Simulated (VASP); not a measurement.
# YAu (Pm-3m) in VASP: further runs, part 2 of 2

VASP 6.6.1. The steps go on from the part before.

## 4. Single point, PBEsol

This run uses another cell than the first one, of 21.64 Å³/atom.

INCAR reads:

```
SYSTEM = YAu
PREC = Accurate
ENCUT = 520
EDIFF = 1E-6
ISMEAR = 1
SIGMA = 0.1
LREAL = .False.
LASPH = .True.
NELM = 100
ALGO = Normal
ISIF = 2
LWAVE = .False.
LCHARG = .False.
GGA = PS
NBANDS = 18
```

KPOINTS reads:

```
Automatic mesh
0
Gamma
  8 8 8
  0 0 0
```

POSCAR reads:

```
YAu
1.0
    3.5108995090      0.0000000000      0.0000000000
    0.0000000000      3.5108995090      0.0000000000
    0.0000000000      0.0000000000      3.5108995090
Y Au
1 1
Direct
    0.5000000000      0.5000000000      0.5000000000
    0.0000000000      0.0000000000      0.0000000000
```

The run is started by

```sh
$ cat potpaw_PBE.64/Y_sv/POTCAR potpaw_PBE.64/Au/POTCAR > POTCAR
$ mpirun -np 1 vasp_std > vasp.out
```

Wall time 37 s (1 thread of Intel Xeon 8259CL, shared host); peak memory 0.19 GiB.

The run converged. Its results:

```
Free energy            : -12.4760 eV
Pressure               : 2.8 GPa
Band gap on the k mesh : zero (bands 11 and 12 overlap by 2.85 eV)
```

Levels at points of the mesh, in eV from the Fermi level:
```tsv
k point	band 9	band 10	band 11	band 12	band 13	band 14
(0.00, 0.00, 0.00)	-4.75	-4.75	0.77	0.77	4.55	4.55
(0.50, 0.00, 0.00)	-4.58	-3.64	-3.16	-0.26	1.22	1.22
(0.50, 0.50, 0.00)	-4.00	-3.00	0.08	0.08	1.33	3.79
(0.50, 0.50, 0.50)	-3.97	-2.08	-2.08	-2.08	-0.13	5.58
```

Caveat: the PAW data sets were made with another functional, which shifts forces and pressure a little; spin-orbit coupling is left out, which moves the levels of the heavy elements.

## 5. Single point, PBEsol

This run uses another cell than the first one, of 22.54 Å³/atom.

INCAR reads:

```
PREC = Accurate
ENCUT = 520
EDIFF = 1E-7
ISMEAR = 1
SIGMA = 0.1
LREAL = F
LASPH = T
NELM = 100
ALGO = Normal
ISIF = 2
LWAVE = F
LCHARG = F
GGA = PS
NBANDS = 18
```

KPOINTS reads:

```
Automatic mesh
0
Gamma
  8 8 8
```

POSCAR reads:

```
YAu
1.0
    3.5590000000      0.0000000000      0.0000000000
    0.0000000000      3.5590000000      0.0000000000
    0.0000000000      0.0000000000      3.5590000000
Y Au
1 1
Direct
    0.5000000000      0.5000000000      0.5000000000
    0.0000000000      0.0000000000      0.0000000000
```

Potentials or basis: VASP PAW PBE potentials, release 64 (Y_sv, Au).

The run is started by

```sh
$ cat potpaw_PBE.64/Y_sv/POTCAR potpaw_PBE.64/Au/POTCAR > POTCAR
$ mpirun -np 1 vasp_std > vasp.out
```

OUTCAR:

```text
PREC = Accurate
   ENCUT = 520
   EDIFF = 1E-7
   ISMEAR = 1
   LREAL = F
   LASPH = T
   NELM = 100
   ISIF = 2
   GGA = PS

 ion  position               nearest neighbor table
   1  0.500  0.500  0.500-   2 3.08   2 3.08   2 3.08   2 3.08   2 3.08   2 3.08   2 3.08   2 3.08

   2  0.000  0.000  0.000-   1 3.08   1 3.08   1 3.08   1 3.08   1 3.08   1 3.08   1 3.08   1 3.08

  LATTYP: Found a simple cubic cell.
 ALAT       =     3.5590000000

  Lattice vectors:

 A1 = (   3.5590000000,   0.0000000000,   0.0000000000)
 A2 = (   0.0000000000,   3.5590000000,   0.0000000000)
 A3 = (   0.0000000000,   0.0000000000,   3.5590000000)

Analysis of symmetry for initial positions (statically):
=====================================================================
 Subroutine PRICEL returns:
 Original cell was already a primitive cell.

 Routine SETGRP: Setting up the symmetry group for a
 simple cubic supercell.

 Subroutine GETGRP returns: Found 48 space group operations
 (whereof 48 operations were pure point group operations)
[... 161 lines left out ...]
  free energy    TOTEN  =       -12.48513671 eV

  energy without entropy =      -12.48450872  energy(sigma->0) =      -12.48492738

 E-fermi :   6.3657     XC(G=0): -11.2177

 val. band max:        6.3458855209   @ k =   0.5000   0.2500   0.2500
 cond. band min:       6.3848855111   @ k =   0.3750   0.3750   0.1250
 fundamental gap:      0.0389999902
 Fermi energy:         6.3656591475

 k-point     1 :       0.0000    0.0000    0.0000
  band No.  band energies     occupation
      1     -36.7019      2.00000
      2     -16.5685      2.00000
      3     -16.5685      2.00000
      4     -16.5685      2.00000
      5      -1.4107      2.00000
      6       0.5172      2.00000
[... 481 lines left out ...]
      5       0.6088      2.00000
      6       0.6721      2.00000
[... 10 lines left out ...]
     17      12.4200      0.00000
     18      14.4984      0.00000

 [... further k-points ...]

------------------------ aborting loop because EDIFF is reached ----------------------------------------

  FORCE on cell =-STRESS in cart. coord.  units (eV):
  Direction    XX          YY          ZZ          XY          YZ          ZX
  --------------------------------------------------------------------------------------
  -------------------------------------------------------------------------------------
  Total       -0.3323081     -0.3323081     -0.3323081      0.0000000      0.0000000      0.0000000
  in kB      -11.8104793    -11.8104793    -11.8104793      0.0000000      0.0000000      0.0000000
  external PRESSURE =     -11.8104793 kB  Pullay stress =       0.0000000 kB

 VOLUME and BASIS-vectors are now :
 -----------------------------------------------------------------------------
  energy-cutoff  :      520.00
  volume of cell :       45.08
      direct lattice vectors                 reciprocal lattice vectors
     3.559000000  0.000000000  0.000000000     0.280977803  0.000000000  0.000000000
     0.000000000  3.559000000  0.000000000     0.000000000  0.280977803  0.000000000
     0.000000000  0.000000000  3.559000000     0.000000000  0.000000000  0.280977803

 POSITION                                       TOTAL-FORCE (eV/Angst)
 -----------------------------------------------------------------------------------
      1.77950      1.77950      1.77950         0.000000      0.000000      0.000000
      0.00000      0.00000      0.00000         0.000000      0.000000      0.000000
 -----------------------------------------------------------------------------------
    total drift:                               -0.000000      0.000000      0.000000

  FREE ENERGIE OF THE ION-ELECTRON SYSTEM (eV)
  ---------------------------------------------------
  free  energy   TOTEN  =       -12.4851367092 eV

  energy  without entropy=      -12.4845087240  energy(sigma->0) =      -12.48492738
```

OSZICAR:

```text
N       E                     dE             d eps       ncg     rms          rms(c)
DAV:   1     0.991290084656E+02    0.99129E+02   -0.11313E+04  1324   0.117E+03
DAV:   2    -0.905504807636E+01   -0.10818E+03   -0.10478E+03  1566   0.260E+02
DAV:   3    -0.132508174373E+02   -0.41958E+01   -0.41565E+01  1766   0.394E+01
DAV:   4    -0.134046244944E+02   -0.15381E+00   -0.15337E+00  1588   0.573E+00
DAV:   5    -0.134067148996E+02   -0.20904E-02   -0.20897E-02  1540   0.649E-01    0.346E+01
DAV:   6    -0.126420028467E+02    0.76471E+00   -0.20823E+00  1320   0.106E+01    0.184E+01
DAV:   7    -0.124947638609E+02    0.14724E+00   -0.44437E-01  1418   0.407E+00    0.688E+00
DAV:   8    -0.124897218174E+02    0.50420E-02   -0.11322E-01  1548   0.238E+00    0.106E+00
DAV:   9    -0.124853345712E+02    0.43872E-02   -0.27314E-02  1340   0.116E+00    0.381E-01
DAV:  10    -0.124851245079E+02    0.21006E-03   -0.11876E-03  1372   0.229E-01    0.722E-02
DAV:  11    -0.124851363674E+02   -0.11859E-04   -0.68495E-05  1460   0.610E-02    0.787E-02
DAV:  12    -0.124851370922E+02   -0.72480E-06   -0.19079E-05  1346   0.316E-02    0.141E-02
DAV:  13    -0.124851367793E+02    0.31289E-06   -0.11380E-06  1380   0.787E-03    0.782E-03
DAV:  14    -0.124851367092E+02    0.70107E-07   -0.73017E-08   864   0.202E-03
   1 F= -.12485137E+02 E0= -.12484927E+02  d E =-.627985E-03
```

Run time: 47 s. Hardware: 1 thread of Intel Xeon 8259CL, shared host; peak memory 0.19 GiB.

Results:

- Free energy: -12.4851 eV
- Pressure: -1.2 GPa
- Band gap on the k mesh: zero (bands 11 and 12 overlap by 2.68 eV)

Levels at points of the mesh, in eV from the Fermi level:
| k point | band 8 | band 9 | band 10 | band 11 | band 12 | band 13 | band 14 | band 15 |
| --- | --- | --- | --- | --- | --- | --- | --- | --- |
| (0.00, 0.00, 0.00) | -4.61 | -4.61 | -4.61 | 0.75 | 0.75 | 4.35 | 4.35 | 4.35 |
| (0.50, 0.00, 0.00) | -4.77 | -4.45 | -3.53 | -3.13 | -0.18 | 1.22 | 1.22 | 3.81 |
| (0.50, 0.50, 0.00) | -5.16 | -3.91 | -2.95 | 0.05 | 0.05 | 1.26 | 3.62 | 3.62 |
| (0.50, 0.50, 0.50) | -3.88 | -3.88 | -1.94 | -1.94 | -1.94 | -0.20 | 5.33 | 5.33 |

Caveat: the PAW data sets were made with another functional, which shifts forces and pressure a little; spin-orbit coupling is left out, which moves the levels of the heavy elements.

## 6. Single point, PBEsol

This run uses another cell than the first one, of 23.44 Å³/atom.

INCAR reads:

```
SYSTEM = YAu
PREC = Accurate ; ENCUT = 520
EDIFF = 1E-7 ; ISMEAR = 1
SIGMA = 0.1 ; LREAL = .False.
LASPH = .True. ; NELM = 60
ALGO = Normal ; ISIF = 2
LWAVE = .False. ; LCHARG = .True.
GGA = PS ; LELF = .True.
LVHAR = .True. ; NBANDS = 18
```

KPOINTS reads:

```
regular mesh
0
Gamma
  8 8 8
  0 0 0
```

POSCAR reads:

```
YAu
1.0
    3.6058343182      0.0000000000      0.0000000000
    0.0000000000      3.6058343182      0.0000000000
    0.0000000000      0.0000000000      3.6058343182
Y Au
1 1
Direct
    0.5000000000      0.5000000000      0.5000000000
    0.0000000000      0.0000000000      0.0000000000
```

Potentials or basis: VASP PAW PBE potentials, release 64 (Y_sv, Au).

The run is started by

```sh
$ cat potpaw_PBE.64/Y_sv/POTCAR potpaw_PBE.64/Au/POTCAR > POTCAR
$ mpirun -np 1 vasp_std > vasp.out
```

Wall time 52 s (1 thread of Intel Xeon 8259CL, shared host); peak memory 0.19 GiB.

The run converged. Its results:

```
Free energy            : -12.4537 eV
Pressure               : -4.4 GPa
Band gap on the k mesh : zero (bands 11 and 12 overlap by 2.53 eV)
```

Levels at points of the mesh, in eV from the Fermi level:
| k point | band 8 | band 9 | band 10 | band 11 | band 12 | band 13 | band 14 | band 15 |
| --- | --- | --- | --- | --- | --- | --- | --- | --- |
| (0.00, 0.00, 0.00) | -4.48 | -4.48 | -4.48 | 0.73 | 0.73 | 4.17 | 4.17 | 4.17 |
| (0.50, 0.00, 0.00) | -4.64 | -4.33 | -3.43 | -3.10 | -0.11 | 1.22 | 1.22 | 3.68 |
| (0.50, 0.50, 0.00) | -4.99 | -3.82 | -2.89 | 0.04 | 0.04 | 1.20 | 3.47 | 3.47 |
| (0.50, 0.50, 0.50) | -3.79 | -3.79 | -1.80 | -1.80 | -1.80 | -0.26 | 5.11 | 5.11 |

Caveat: the cell stands under tension; the PAW data sets were made with another functional, which shifts forces and pressure a little; spin-orbit coupling is left out, which moves the levels of the heavy elements.

## 7. Summary

```csv
cell,gap on the mesh (eV),pressure (GPa)
"a = 3.411 Å, 2 atoms",none,14.2
"a = 3.461 Å, 2 atoms",none,7.8
"a = 3.511 Å, 2 atoms",none,2.8
"a = 3.559 Å, 2 atoms",none,-1.2
"a = 3.606 Å, 2 atoms",none,-4.4
```

Alike in all rows: task single point; level PBEsol; potentials or basis VASP PAW PBE potentials, release 64 (Y_sv, Au); no spin polarisation; k mesh 8 × 8 × 8; cutoff (eV) 520; smearing methfessel-paxton 0.1 eV.

Caveats: the PAW data sets were made with another functional, which shifts forces and pressure a little; spin-orbit coupling is left out, which moves the levels of the heavy elements; the cell stands under pressure (at least some runs); the cell stands under tension (at least some runs).

Total energies depend on the potentials used, so only differences within one code and one set of settings carry meaning.
